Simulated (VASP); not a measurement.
# TiRh (P4/mmm) in VASP: single point with r2SCAN

Aim: the single point of TiRh with r2SCAN.

All numbers are computed with VASP 6.6.1; they aren't measurements. Logs are shortened: lines on timing, memory, paths and dates and some standing lists are left out, and cuts for length are marked.

## Step 1: The cell of the first run

Symmetry: P4/mmm, No. 123, tetragonal system. Conventional cell: a = 3.007 Å, b = 3.007 Å, c = 3.451 Å, α = 90.00°, β = 90.00°, γ = 90.00°. Ti (site symmetry 4/mmm) has 8 Rh at 2.74 Å and 6 Ti at 3.01 to 3.45 Å within 3.6 Å. Rh (site symmetry 4/mmm) has 8 Ti at 2.74 Å and 6 Rh at 3.01 to 3.45 Å within 3.6 Å.

## Step 2: Single point, r2SCAN (15.60 Å³/atom)

POSCAR

```
TiRh
1.0
    3.0068107324      0.0000000000      0.0000000000
    0.0000000000      3.0068107324      0.0000000000
    0.0000000000      0.0000000000      3.4505598617
Ti Rh
1 1
Direct
    0.5000000000      0.5000000000      0.5000000000
    0.0000000000      0.0000000000      0.0000000000
```

INCAR.step1

```
ALGO     = Normal         # electronic algorithm
EDIFF    = 1E-5           # SCF threshold, eV
ENCUT    = 580            # plane-wave cutoff, eV
GGA      = PE             # functional
GGA_COMPAT= False        
ISMEAR   = 0              # smearing method
LASPH    = True           # aspherical terms in the spheres
LCHARG   = False          # write CHGCAR
LREAL    = False          # projectors in reciprocal space
LWAVE    = True           # write WAVECAR
NBANDS   = 22             # bands
NELM     = 120            # most SCF steps
PREC     = Accurate       # precision mode
SIGMA    = 0.1            # smearing width, eV
```

INCAR.step2

```
ALGO     = Normal         # electronic algorithm
EDIFF    = 1E-6           # SCF threshold, eV
ENCUT    = 580            # plane-wave cutoff, eV
GGA_COMPAT= False        
ISIF     = 2              # what is computed and relaxed
ISMEAR   = 0              # smearing method
ISTART   = 1            
LASPH    = True           # aspherical terms in the spheres
LCHARG   = True           # write CHGCAR
LELF     = True           # ELF
LMIXTAU  = True         
LREAL    = False          # projectors in reciprocal space
LVHAR    = True         
LWAVE    = False          # write WAVECAR
METAGGA  = R2SCAN         # meta-GGA
NBANDS   = 22             # bands
NELM     = 120            # most SCF steps
PREC     = Accurate       # precision mode
SIGMA    = 0.1            # smearing width, eV
```

KPOINTS

```
k-points
0
Gamma
  14 14 12
```

Potentials or basis: VASP PAW PBE potentials, release 64 (Ti_sv, Rh_sv_GW).

Run with:

```bash
$ cat potpaw_PBE.64/Ti_sv/POTCAR potpaw_PBE.64/Rh_sv_GW/POTCAR > POTCAR
$ cp INCAR.step1 INCAR
$ mpirun -np 1 vasp_std > vasp.out
$ cp INCAR.step2 INCAR
$ mpirun -np 1 vasp_std > vasp.out
```

OUTCAR:

```text
EDIFF = 1E-6
   ENCUT = 580
   ISIF = 2
   ISMEAR = 0
   ISTART = 1
   LASPH = True
   LREAL = False
   METAGGA = R2SCAN
   NELM = 120
   PREC = Accurate

 ion  position               nearest neighbor table
   1  0.500  0.500  0.500-   2 2.74   2 2.74   2 2.74   2 2.74   2 2.74   2 2.74   2 2.74   2 2.74

   2  0.000  0.000  0.000-   1 2.74   1 2.74   1 2.74   1 2.74   1 2.74   1 2.74   1 2.74   1 2.74

  LATTYP: Found a simple tetragonal cell.
 ALAT       =     3.0068107324
 C/A-ratio  =     1.1475813308

  Lattice vectors:

 A1 = (   3.0068107324,   0.0000000000,   0.0000000000)
 A2 = (   0.0000000000,   3.0068107324,   0.0000000000)
 A3 = (   0.0000000000,   0.0000000000,   3.4505598617)

Analysis of symmetry for initial positions (statically):
=====================================================================
 Subroutine PRICEL returns:
 Original cell was already a primitive cell.

 Routine SETGRP: Setting up the symmetry group for a
 simple tetragonal supercell.

 Subroutine GETGRP returns: Found 16 space group operations
 (whereof 16 operations were pure point group operations)
 out of a pool of 16 trial point group operations.

The static configuration has the point symmetry D_4h.

Analysis of symmetry for dynamics (positions and initial velocities):
=====================================================================
 Subroutine PRICEL returns:
 Original cell was already a primitive cell.

 Routine SETGRP: Setting up the symmetry group for a
 simple tetragonal supercell.

 Subroutine GETGRP returns: Found 16 space group operations
 (whereof 16 operations were pure point group operations)
 out of a pool of 16 trial point group operations.

The dynamic configuration has the point symmetry D_4h.

 Subroutine INISYM returns: Found 16 space group operations
 (whereof 16 operations are pure point group operations),
 and found     1 'primitive' translations

----------------------------------------------------------------------------------------

                                     Primitive cell

  volume of cell :      31.1962

  direct lattice vectors                    reciprocal lattice vectors
     3.006810732  0.000000000  0.000000000     0.332578299  0.000000000  0.000000000
     0.000000000  3.006810732  0.000000000     0.000000000  0.332578299  0.000000000
     0.000000000  0.000000000  3.450559862     0.000000000  0.000000000  0.289808043

  length of vectors
     3.006810732  3.006810732  3.450559862     0.332578299  0.332578299  0.289808043

  position of ions in fractional coordinates (direct lattice)
     0.500000000  0.500000000  0.500000000
     0.000000000  0.000000000  0.000000000

  ion indices of the primitive-cell ions
   primitive index   ion index
                 1           1
                 2           2

----------------------------------------------------------------------------------------

 KPOINTS: k-points

Automatic generation of k-mesh.
 Grid dimensions read from file:
 generate k-points for:   14   14   12

 Generating k-lattice:

  Cartesian coordinates                     Fractional coordinates (reciprocal lattice)
     0.023755593  0.000000000  0.000000000     0.071428571  0.000000000  0.000000000
     0.000000000  0.023755593  0.000000000     0.000000000  0.071428571  0.000000000
     0.000000000  0.000000000  0.024150670     0.000000000  0.000000000  0.083333333

  Length of vectors
     0.023755593  0.023755593  0.024150670

  Shift w.r.t. Gamma in fractional coordinates (k-lattice)
     0.000000000  0.000000000  0.000000000

 Subroutine IBZKPT returns following result:
 ===========================================

 Found    252 irreducible k-points:

 Following reciprocal coordinates:
            Coordinates               Weight
  0.000000  0.000000  0.000000      1.000000
  0.071429  0.000000  0.000000      4.000000
  0.142857  0.000000  0.000000      4.000000
  0.214286  0.000000  0.000000      4.000000
  0.285714  0.000000  0.000000      4.000000
  0.357143  0.000000  0.000000      4.000000
[... 16 lines left out ...]
  0.285714  0.214286  0.000000      8.000000
  0.357143  0.214286  0.000000      8.000000
 [... further k-points ...]
   k-points           NKPTS =    252   k-points in BZ     NKDIM =    252   number of bands    NBANDS=     22
   number of dos      NEDOS =    301   number of ions     NIONS =      2
   total plane-waves  NPLWV =  16128
   dimension x,y,z NGX =    24 NGY =   24 NGZ =   28
   dimension x,y,z NGXF=    48 NGYF=   48 NGZF=   56
   ions per type =               1   1
   NGX,Y,Z   is equivalent  to a cutoff of  13.27, 13.27, 13.49 a.u.
   NGXF,Y,Z  is equivalent  to a cutoff of  26.54, 26.54, 26.98 a.u.
 SYSTEM =  unknown system
   PREC   = accura    normal or accurate (medium, high low for compatibility)
   ISTART =      1    job   : 0-new  1-cont  2-samecut
   ICHARG =      0    charge: 1-file 2-atom 10-const
   ISPIN  =      1    spin polarized calculation?
   LNONCOLLINEAR =      F non collinear calculations
   LSORBIT =      F    spin-orbit coupling
   LASPH  =      T    aspherical Exc in radial PAW
   ENCUT  =  580.0 eV  42.63 Ry    6.53 a.u.   5.90  5.90  6.78*2*pi/ulx,y,z
   NELM   =    120;   NELMIN=  2; NELMDL=  0     # of ELM steps
   EDIFF  = 0.1E-05   stopping-criterion for ELM
   LREAL  =      F    real-space projection
   EDIFFG = 0.1E-04   stopping-criterion for IOM
   NSW    =      0    number of steps for IOM
   IBRION =     -1    ionic relax: 0-MD 1-quasi-New 2-CG
   NFREE  =      0    steps in history (QN), initial steepest desc. (CG)
   ISIF   =      2    stress and relaxation
   ISYM   =      2    0-nonsym 1-usesym 2-fastsym
   POTIM  = 0.5000    time-step for ionic-motion
   TEBEG  =    0.0;   TEEND  =   0.0 temperature during run
   PSTRESS=    0.0 pullay stress
   NELECT =      29.0000    total number of electrons
   NUPDOWN=      -1.0000    fix difference up-down
   EMIN   =  10.00;   EMAX   =-10.00  energy-range for DOS
   EFERMI =   0.00;   METHOD = LEGACY
   ISMEAR =     0;   SIGMA  =   0.10  broadening in eV -4-tet -1-fermi 0-gaus
   EFERMI_NEDOS =   21; number of points for ismear=-14 and -15
   IALGO  =     38    algorithm
   IMIX   =      4    mixing-type and parameters
     AMIX     =   0.40;   BMIX     =  1.00
     AMIX_MAG =   1.60;   BMIX_MAG =  1.00
  volume/ion in A,a.u.               =      15.60       105.26
  Fermi-wavevector in a.u.,A,eV,Ry     =   1.597743  3.019296 34.732716  2.552783
  Thomas-Fermi vector in A             =   2.695301
   LORBIT       =      0    0 simple, 1 ext, 2 COOP (PROOUT), +10 PAW based schemes
   METAGGA = R2SCAN    functional components
   LHFCALC =     F    Hartree Fock is set to
   AEXX    =    0.0000 exact exchange contribution
   IVDW    =     0    specifies the selected vdW correction
   LEPSILON=     F    determine dielectric tensor
   LRPA    =     F    only Hartree local field effects (RPA)
 non-spin polarized calculation
 Gauss-broadening in eV      SIGMA  =   0.10
  energy-cutoff  :      580.00
  volume of cell :       31.20
 maximum number of plane-waves:      1010
 NGX is ok and might be reduce to    24
   NGX = 11   NGY = 11   NGZ = 13

 number of electron      28.9999986 magnetization

 Free energy of the ion-electron system (eV)
  ---------------------------------------------------
  ext. energy  EPLUGINS =         0.00000000
  ---------------------------------------------------
  free energy    TOTEN  =       -37.76697268 eV

  energy without entropy =      -37.75126101  energy(sigma->0) =      -37.75911684

 E-fermi :   9.6423     XC(G=0): -13.7218

 val. band max:        9.6404192150   @ k =   0.5000   0.1429   0.3333
 cond. band min:       9.6428938536   @ k =   0.3571   0.0714   0.1667
 fundamental gap:      0.0024746386
 Fermi energy:         9.6423128586

 k-point     1 :       0.0000    0.0000    0.0000
  band No.  band energies     occupation
      1     -71.4452      2.00000
      2     -50.3541      2.00000
      3     -38.4971      2.00000
      4     -38.4697      2.00000
      5     -38.4697      2.00000
      6     -25.4917      2.00000
[... 14 lines left out ...]
     21      19.9378      0.00000
     22      19.9378      0.00000

 k-point     2 :       0.0714    0.0000    0.0000
  band No.  band energies     occupation
      1     -71.4448      2.00000
      2     -50.3528      2.00000
      3     -38.4964      2.00000
      4     -38.4761      2.00000
      5     -38.4690      2.00000
      6     -25.4911      2.00000
[... 14 lines left out ...]
     21      19.4297      0.00000
     22      20.1988      0.00000

 k-point     3 :       0.1429    0.0000    0.0000
  band No.  band energies     occupation
      1     -71.4434      2.00000
      2     -50.3492      2.00000
      3     -38.4943      2.00000
      4     -38.4943      2.00000
      5     -38.4671      2.00000
      6     -25.4893      2.00000
[... 14 lines left out ...]
     21      18.2259      0.00000
     22      20.9255      0.00000

 k-point     4 :       0.2143    0.0000    0.0000
  band No.  band energies     occupation
      1     -71.4414      2.00000
      2     -50.3441      2.00000
      3     -38.5204      2.00000
      4     -38.4910      2.00000
      5     -38.4646      2.00000
      6     -25.5005      2.00000
[... 14 lines left out ...]
     21      18.3869      0.00000
     22      21.9998      0.00000

 k-point     5 :       0.2857    0.0000    0.0000
  band No.  band energies     occupation
      1     -71.4392      2.00000
      2     -50.3383      2.00000
      3     -38.5493      2.00000
      4     -38.4875      2.00000
      5     -38.4617      2.00000
      6     -25.5621      2.00000
[... 417 lines left out ...]
 k-point    22 :       0.2143    0.2143    0.0000
  band No.  band energies     occupation
      1     -71.4376      2.00000
      2     -50.3336      2.00000
      3     -38.5177      2.00000
      4     -38.5149      2.00000
      5     -38.4853      2.00000
      6     -25.4964      2.00000
[... 14 lines left out ...]
     21      19.2177      0.00000
     22      19.7496      0.00000

 k-point    23 :       0.2857    0.2143    0.0000
  band No.  band energies     occupation
      1     -71.4354      2.00000
      2     -50.3276      2.00000
      3     -38.5458      2.00000
      4     -38.5139      2.00000
      5     -38.4819      2.00000
      6     -25.5485      2.00000
[... 14 lines left out ...]
     21      19.7097      0.00000
     22      20.7450      0.00000

 k-point    24 :       0.3571    0.2143    0.0000
  band No.  band energies     occupation
      1     -71.4335      2.00000
      2     -50.3221      2.00000
      3     -38.5721      2.00000
      4     -38.5119      2.00000
      5     -38.4789      2.00000
      6     -25.6006      2.00000
[... 14 lines left out ...]
     21      20.5869      0.00000
     22      21.9226      0.00000

 [... further k-points ...]

------------------------ aborting loop because EDIFF is reached ----------------------------------------

  FORCE on cell =-STRESS in cart. coord.  units (eV):
  Direction    XX          YY          ZZ          XY          YZ          ZX
  --------------------------------------------------------------------------------------
  -------------------------------------------------------------------------------------
  Total       -2.0891635     -2.0891635     -2.0942505      0.0000000      0.0000000      0.0000000
  in kB     -107.2954405   -107.2954405   -107.5567002      0.0000000      0.0000000      0.0000000
  external PRESSURE =    -107.3825271 kB  Pullay stress =       0.0000000 kB

 VOLUME and BASIS-vectors are now :
 -----------------------------------------------------------------------------
  energy-cutoff  :      580.00
  volume of cell :       31.20
      direct lattice vectors                 reciprocal lattice vectors
     3.006810732  0.000000000  0.000000000     0.332578299  0.000000000  0.000000000
     0.000000000  3.006810732  0.000000000     0.000000000  0.332578299  0.000000000
     0.000000000  0.000000000  3.450559862     0.000000000  0.000000000  0.289808043

 POSITION                                       TOTAL-FORCE (eV/Angst)
 -----------------------------------------------------------------------------------
      1.50341      1.50341      1.72528         0.000000      0.000000      0.000000
      0.00000      0.00000      0.00000         0.000000      0.000000      0.000000
 -----------------------------------------------------------------------------------
    total drift:                                0.000000      0.000000     -0.000000

  FREE ENERGIE OF THE ION-ELECTRON SYSTEM (eV)
  ---------------------------------------------------
  free  energy   TOTEN  =       -37.7669726752 eV

  energy  without entropy=      -37.7512610051  energy(sigma->0) =      -37.75911684
```

Run time: 8.4 min. Hardware: 1 thread of Intel Xeon Platinum 8259CL at 2.50GHz (Skylake/Cascade Lake), shared host; peak memory 0.36 GiB.

What came out:

* Free energy: -37.7670 eV
* Pressure: -10.7 GPa
* Band gap on the k mesh: zero (an odd number of electrons rules out a gap without spin polarisation)

Caveat: the cell stands under tension; the PAW data sets were made with another functional, which shifts forces and pressure a little.
